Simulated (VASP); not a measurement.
# CaSnF6 (Fm-3m) in VASP: single point with r2SCAN+rVV10

Aim: the single point of CaSnF6 with r2SCAN+rVV10.

Program: VASP 6.6.1. These are calculated values, not measurements. Logs are shortened: lines on timing, memory, paths and dates and some standing lists are left out, and cuts for length are marked.

**1. The cell of the first run**

The structure is cubic, space group Fm-3m (No. 225). Conventional cell: a = 8.402 Å, b = 8.402 Å, c = 8.402 Å, α = 90.00°, β = 90.00°, γ = 90.00°. Within 3.0 Å of Ca (site symmetry m-3m) lie 6 F at 2.24 Å. Sn (site symmetry m-3m) has 6 F at 1.97 Å within 2.6 Å. Within 2.6 Å of F (site symmetry 4mm) lie 1 Sn at 1.97 Å and 1 Ca at 2.24 Å.

**2. Single point, r2SCAN+rVV10**

File POSCAR:

```
CaSnF6
1.0
    0.0000000000      4.2009908474      4.2009908474
    4.2009908474      0.0000000000      4.2009908474
    4.2009908474      4.2009908474      0.0000000000
Ca Sn F
1 1 6
Direct
    0.0000000000      0.0000000000      0.0000000000
    0.5000000000      0.5000000000      0.5000000000
    0.7339590796      0.7339590796      0.2660409204
    0.7339590796      0.2660409204      0.7339590796
    0.2660409204      0.2660409204      0.7339590796
    0.2660409204      0.7339590796      0.7339590796
    0.7339590796      0.2660409204      0.2660409204
    0.2660409204      0.7339590796      0.2660409204
```

File INCAR.step1:

```
SYSTEM = CaSnF6
PREC     = Accurate       ! precision mode
ENCUT    = 910            ! plane-wave cutoff, eV
ISMEAR   = -1             ! smearing method
SIGMA    = 0.03           ! smearing width, eV
LREAL    = .FALSE.        ! projectors in reciprocal space
LASPH    = .TRUE.         ! aspherical terms in the spheres
NELM     = 120            ! most SCF steps
NBANDS   = 43             ! bands
GGA      = PE             ! functional
ALGO     = Normal         ! electronic algorithm
EDIFF    = 1E-5           ! SCF threshold, eV
LWAVE    = .TRUE.         ! write WAVECAR
LCHARG   = .FALSE.        ! write CHGCAR
GGA_COMPAT= .FALSE.
```

File INCAR.step2:

```
SYSTEM = CaSnF6
PREC     = Accurate       ! precision mode
ENCUT    = 910            ! plane-wave cutoff, eV
EDIFF    = 1E-6           ! SCF threshold, eV
ISMEAR   = -1             ! smearing method
SIGMA    = 0.03           ! smearing width, eV
LREAL    = .FALSE.        ! projectors in reciprocal space
LASPH    = .TRUE.         ! aspherical terms in the spheres
NELM     = 120            ! most SCF steps
ALGO     = Normal         ! electronic algorithm
ISIF     = 2              ! what is computed and relaxed
LWAVE    = .FALSE.        ! write WAVECAR
LCHARG   = .TRUE.         ! write CHGCAR
METAGGA  = R2SCAN         ! meta-GGA
LMIXTAU  = .TRUE.       
LUSE_VDW = .TRUE.       
IVDW_NL  = 2            
BPARAM   = 11.95        
CPARAM   = 0.0093       
LELF     = .TRUE.         ! ELF
LVHAR    = .TRUE.       
NBANDS   = 43             ! bands
ISTART   = 1            
GGA_COMPAT= .FALSE.
```

File KPOINTS:

```
Automatic mesh
0
G
  6 6 6
  0 0 0
```

Potentials or basis: VASP PAW PBE potentials, release 64 (Ca_sv, Sn_d, F_h).

Launch:

```console
> cat potpaw_PBE.64/Ca_sv/POTCAR potpaw_PBE.64/Sn_d/POTCAR potpaw_PBE.64/F_h/POTCAR > POTCAR
> cp INCAR.step1 INCAR
> mpirun -np 1 vasp_std > vasp.out
> cp INCAR.step2 INCAR
> mpirun -np 1 vasp_std > vasp.out
```

OUTCAR:

```text
SYSTEM = CaSnF6
   PREC = Accurate
   ENCUT = 910
   EDIFF = 1E-6
   ISMEAR = -1
   LREAL = .FALSE.
   LASPH = .TRUE.
   NELM = 120
   ISIF = 2
   METAGGA = R2SCAN
   IVDW_NL = 2
   BPARAM = 11.95
   ISTART = 1

 ion  position               nearest neighbor table
   1  0.000  0.000  0.000-   3 2.24   4 2.24   5 2.24   6 2.24   7 2.24   8 2.24
   2  0.500  0.500  0.500-   3 1.97   4 1.97   5 1.97   6 1.97   7 1.97   8 1.97
   3  0.734  0.734  0.266-   2 1.97   1 2.24
   4  0.734  0.266  0.734-   2 1.97   1 2.24
   5  0.266  0.266  0.734-   2 1.97   1 2.24
   6  0.266  0.734  0.734-   2 1.97   1 2.24
   7  0.734  0.266  0.266-   2 1.97   1 2.24
   8  0.266  0.734  0.266-   2 1.97   1 2.24

  LATTYP: Found a face centered cubic cell.
 ALAT       =     8.4019816948

  Lattice vectors:

 A1 = (   0.0000000000,   4.2009908474,   4.2009908474)
 A2 = (   4.2009908474,   0.0000000000,   4.2009908474)
 A3 = (   4.2009908474,   4.2009908474,   0.0000000000)

Analysis of symmetry for initial positions (statically):
=====================================================================
 Subroutine PRICEL returns:
 Original cell was already a primitive cell.

 Routine SETGRP: Setting up the symmetry group for a
 face centered cubic supercell.

 Subroutine GETGRP returns: Found 48 space group operations
 (whereof 48 operations were pure point group operations)
 out of a pool of 48 trial point group operations.

The static configuration has the point symmetry O_h .

Analysis of symmetry for dynamics (positions and initial velocities):
=====================================================================
 Subroutine PRICEL returns:
 Original cell was already a primitive cell.

 Routine SETGRP: Setting up the symmetry group for a
 face centered cubic supercell.

 Subroutine GETGRP returns: Found 48 space group operations
 (whereof 48 operations were pure point group operations)
 out of a pool of 48 trial point group operations.

The dynamic configuration has the point symmetry O_h .

 Subroutine INISYM returns: Found 48 space group operations
 (whereof 48 operations are pure point group operations),
 and found     1 'primitive' translations

----------------------------------------------------------------------------------------

                                     Primitive cell

  volume of cell :     148.2809

  direct lattice vectors                    reciprocal lattice vectors
     0.000000000  4.200990847  4.200990847    -0.119019540  0.119019540  0.119019540
     4.200990847  0.000000000  4.200990847     0.119019540 -0.119019540  0.119019540
     4.200990847  4.200990847  0.000000000     0.119019540  0.119019540 -0.119019540

  length of vectors
     5.941098232  5.941098232  5.941098232     0.206147891  0.206147891  0.206147891

  position of ions in fractional coordinates (direct lattice)
     0.000000000  0.000000000  0.000000000
     0.500000000  0.500000000  0.500000000
     0.733959080  0.733959080  0.266040920
     0.733959080  0.266040920  0.733959080
     0.266040920  0.266040920  0.733959080
     0.266040920  0.733959080  0.733959080
     0.733959080  0.266040920  0.266040920
     0.266040920  0.733959080  0.266040920

  ion indices of the primitive-cell ions
   primitive index   ion index
                 1           1
                 2           2
                 3           3
                 4           4
                 5           5
                 6           6
                 7           7
                 8           8

----------------------------------------------------------------------------------------

 KPOINTS: Automatic mesh

Automatic generation of k-mesh.
 Grid dimensions read from file:
 generate k-points for:    6    6    6

 Generating k-lattice:

  Cartesian coordinates                     Fractional coordinates (reciprocal lattice)
    -0.019836590  0.019836590  0.019836590     0.166666667  0.000000000  0.000000000
     0.019836590 -0.019836590  0.019836590     0.000000000  0.166666667  0.000000000
     0.019836590  0.019836590 -0.019836590     0.000000000  0.000000000  0.166666667

  Length of vectors
     0.034357982  0.034357982  0.034357982

  Shift w.r.t. Gamma in fractional coordinates (k-lattice)
     0.000000000  0.000000000  0.000000000

 Subroutine IBZKPT returns following result:
 ===========================================

 Found     16 irreducible k-points:

 Following reciprocal coordinates:
            Coordinates               Weight
  0.000000  0.000000  0.000000      1.000000
  0.166667  0.000000  0.000000      8.000000
  0.333333  0.000000  0.000000      8.000000
  0.500000  0.000000  0.000000      4.000000
  0.166667  0.166667  0.000000      6.000000
  0.333333  0.166667  0.000000     24.000000
[... 8 lines left out ...]
 -0.333333  0.333333  0.166667     24.000000
 -0.333333  0.500000  0.166667     12.000000
   k-points           NKPTS =     16   k-points in BZ     NKDIM =     16   number of bands    NBANDS=     43
   number of dos      NEDOS =    301   number of ions     NIONS =      8
   total plane-waves  NPLWV = 216000
   dimension x,y,z NGX =    60 NGY =   60 NGZ =   60
   dimension x,y,z NGXF=   120 NGYF=  120 NGZF=  120
   ions per type =               1   1   6
   NGX,Y,Z   is equivalent  to a cutoff of  16.79, 16.79, 16.79 a.u.
   NGXF,Y,Z  is equivalent  to a cutoff of  33.58, 33.58, 33.58 a.u.
 SYSTEM =  CaSnF6
   PREC   = accura    normal or accurate (medium, high low for compatibility)
   ISTART =      1    job   : 0-new  1-cont  2-samecut
   ICHARG =      0    charge: 1-file 2-atom 10-const
   ISPIN  =      1    spin polarized calculation?
   LNONCOLLINEAR =      F non collinear calculations
   LSORBIT =      F    spin-orbit coupling
   LASPH  =      T    aspherical Exc in radial PAW
   ENCUT  =  910.0 eV  66.88 Ry    8.18 a.u.  14.61 14.61 14.61*2*pi/ulx,y,z
   NELM   =    120;   NELMIN=  2; NELMDL=  0     # of ELM steps
   EDIFF  = 0.1E-05   stopping-criterion for ELM
   LREAL  =      F    real-space projection
   EDIFFG = 0.1E-04   stopping-criterion for IOM
   NSW    =      0    number of steps for IOM
   IBRION =     -1    ionic relax: 0-MD 1-quasi-New 2-CG
   NFREE  =      0    steps in history (QN), initial steepest desc. (CG)
   ISIF   =      2    stress and relaxation
   ISYM   =      2    0-nonsym 1-usesym 2-fastsym
   POTIM  = 0.5000    time-step for ionic-motion
   TEBEG  =    0.0;   TEEND  =   0.0 temperature during run
   PSTRESS=    0.0 pullay stress
   NELECT =      66.0000    total number of electrons
   NUPDOWN=      -1.0000    fix difference up-down
   EMIN   =  10.00;   EMAX   =-10.00  energy-range for DOS
   EFERMI =   0.00;   METHOD = LEGACY
   ISMEAR =    -1;   SIGMA  =   0.03  broadening in eV -4-tet -1-fermi 0-gaus
   EFERMI_NEDOS =   21; number of points for ismear=-14 and -15
   IALGO  =     38    algorithm
   IMIX   =      4    mixing-type and parameters
     AMIX     =   0.40;   BMIX     =  1.00
     AMIX_MAG =   1.60;   BMIX_MAG =  1.00
  volume/ion in A,a.u.               =      18.54       125.08
  Fermi-wavevector in a.u.,A,eV,Ry     =   1.249955  2.362073 21.257576  1.562388
  Thomas-Fermi vector in A             =   2.383972
   LORBIT       =      0    0 simple, 1 ext, 2 COOP (PROOUT), +10 PAW based schemes
   METAGGA = R2SCAN    functional components
   LHFCALC =     F    Hartree Fock is set to
   AEXX    =    0.0000 exact exchange contribution
   IVDW_NL    =     2    kernel type
   BPARAM     =11.9500
   IVDW    =     0    specifies the selected vdW correction
   LEPSILON=     F    determine dielectric tensor
   LRPA    =     F    only Hartree local field effects (RPA)
 non-spin polarized calculation
  energy-cutoff  :      910.00
  volume of cell :      148.28
 maximum number of plane-waves:      9305
 NGX is ok and might be reduce to    60
   NGX = 29   NGY = 29   NGZ = 29

 number of electron      65.9999979 magnetization

 Free energy of the ion-electron system (eV)
  ---------------------------------------------------
  ext. energy  EPLUGINS =         0.00000000
  ---------------------------------------------------
  free energy    TOTEN  =       -74.47817243 eV

  energy without entropy =      -74.47817243  energy(sigma->0) =      -74.47817243

 E-fermi :  -2.7713     XC(G=0):  -8.2112

 val. band max:       -3.5633783653   @ k =   0.0000   0.0000   0.0000
 cond. band min:       3.1180267648   @ k =   0.0000   0.0000   0.0000
 fundamental gap:      6.6814051301
 Fermi energy:        -2.7712531063

 k-point     1 :       0.0000    0.0000    0.0000
  band No.  band energies     occupation
      1     -40.2911      2.00000
      2     -25.2308      2.00000
      3     -25.2308      2.00000
      4     -25.0420      2.00000
      5     -24.6826      2.00000
      6     -24.6826      2.00000
[... 35 lines left out ...]
     42       9.4404      0.00000
     43       9.4404      0.00000

 k-point     2 :       0.1667    0.0000    0.0000
  band No.  band energies     occupation
      1     -40.2911      2.00000
      2     -25.2571      2.00000
      3     -25.2571      2.00000
      4     -25.0691      2.00000
      5     -24.6498      2.00000
      6     -24.6418      2.00000
[... 35 lines left out ...]
     42       9.3594      0.00000
     43       9.8467      0.00000

 k-point     3 :       0.3333    0.0000    0.0000
  band No.  band energies     occupation
      1     -40.2910      2.00000
      2     -25.3017      2.00000
      3     -25.3017      2.00000
      4     -25.1132      2.00000
      5     -24.5939      2.00000
      6     -24.5672      2.00000
[... 35 lines left out ...]
     42      10.0352      0.00000
     43      10.2720      0.00000

 k-point     4 :       0.5000    0.0000    0.0000
  band No.  band energies     occupation
      1     -40.2910      2.00000
      2     -25.3212      2.00000
      3     -25.3212      2.00000
      4     -25.1321      2.00000
      5     -24.5690      2.00000
      6     -24.5322      2.00000
[... 495 lines left out ...]
     42       9.3516      0.00000
     43      10.0712      0.00000

 k-point    15 :      -0.3333    0.3333    0.1667
  band No.  band energies     occupation
      1     -40.2910      2.00000
      2     -25.3046      2.00000
      3     -25.2660      2.00000
      4     -25.0689      2.00000
      5     -24.6548      2.00000
      6     -24.6430      2.00000
[... 35 lines left out ...]
     42       9.3674      0.00000
     43       9.8406      0.00000

 k-point    16 :      -0.3333    0.5000    0.1667
  band No.  band energies     occupation
      1     -40.2910      2.00000
      2     -25.2851      2.00000
      3     -25.2435      2.00000
      4     -25.0325      2.00000
      5     -24.6907      2.00000
      6     -24.6884      2.00000
[... 35 lines left out ...]
     42       9.5195      0.00000
     43       9.8609      0.00000

------------------------ aborting loop because EDIFF is reached ----------------------------------------

  FORCE on cell =-STRESS in cart. coord.  units (eV):
  Direction    XX          YY          ZZ          XY          YZ          ZX
  --------------------------------------------------------------------------------------
  -------------------------------------------------------------------------------------
  Total        0.3318893      0.3318893      0.3318893      0.0000000      0.0000000     -0.0000000
  in kB        3.5860694      3.5860694      3.5860694      0.0000000      0.0000000     -0.0000000
  external PRESSURE =       3.5860694 kB  Pullay stress =       0.0000000 kB

 VOLUME and BASIS-vectors are now :
 -----------------------------------------------------------------------------
  energy-cutoff  :      910.00
  volume of cell :      148.28
      direct lattice vectors                 reciprocal lattice vectors
     0.000000000  4.200990847  4.200990847    -0.119019540  0.119019540  0.119019540
     4.200990847  0.000000000  4.200990847     0.119019540 -0.119019540  0.119019540
     4.200990847  4.200990847  0.000000000     0.119019540  0.119019540 -0.119019540

 POSITION                                       TOTAL-FORCE (eV/Angst)
 -----------------------------------------------------------------------------------
      0.00000      0.00000      0.00000         0.000000      0.000000      0.000000
      4.20099      4.20099      4.20099        -0.000000      0.000000      0.000000
      4.20099      4.20099      6.16671         0.000000      0.000000      0.082891
      4.20099      6.16671      4.20099         0.000000      0.082891      0.000000
      4.20099      4.20099      2.23527         0.000000      0.000000     -0.082891
      6.16671      4.20099      4.20099         0.082891      0.000000      0.000000
      2.23527      4.20099      4.20099        -0.082891      0.000000      0.000000
      4.20099      2.23527      4.20099         0.000000     -0.082891      0.000000
 -----------------------------------------------------------------------------------
    total drift:                                0.000000     -0.000000     -0.000000

  FREE ENERGIE OF THE ION-ELECTRON SYSTEM (eV)
  ---------------------------------------------------
  free  energy   TOTEN  =       -74.4781724337 eV

  energy  without entropy=      -74.4781724337  energy(sigma->0) =      -74.47817243
```

Run time: 24 min. Hardware: 1 thread of Intel Xeon Platinum 8259CL at 2.50GHz (Skylake/Cascade Lake), shared host; peak memory 1.4 GiB.

Results:

```
Free energy            : -74.4782 eV
Pressure               : 0.4 GPa
Largest force          : 0.083 eV/Å
Band gap on the k mesh : 6.68 eV
```

Forces in eV/Å, atoms in the order of the input:
```
Ca   0.000  0.000  0.000
Sn   0.000  0.000  0.000
F    0.000  0.000  0.083
F    0.000  0.083  0.000
F    0.000  0.000 -0.083
F    0.083  0.000  0.000
F   -0.083  0.000  0.000
F    0.000 -0.083  0.000
```

Levels at points of the mesh, in eV from the valence-band top:
| k point | band 31 | band 32 | band 33 | band 34 | band 35 | band 36 |
| --- | --- | --- | --- | --- | --- | --- |
| (0.00, 0.00, 0.00) | 0.00 | 0.00 | 0.00 | 6.68 | 10.45 | 10.76 |
| (0.50, 0.00, 0.00) | -0.19 | -0.19 | -0.15 | 7.84 | 9.98 | 10.66 |
| (0.50, 0.50, 0.00) | -0.48 | -0.48 | 0.00 | 7.47 | 10.40 | 10.49 |

Caveat: the PAW data sets were made with another functional, which shifts forces and pressure a little; spin-orbit coupling is left out, which moves the levels of the heavy elements. A k mesh can miss the band edges.
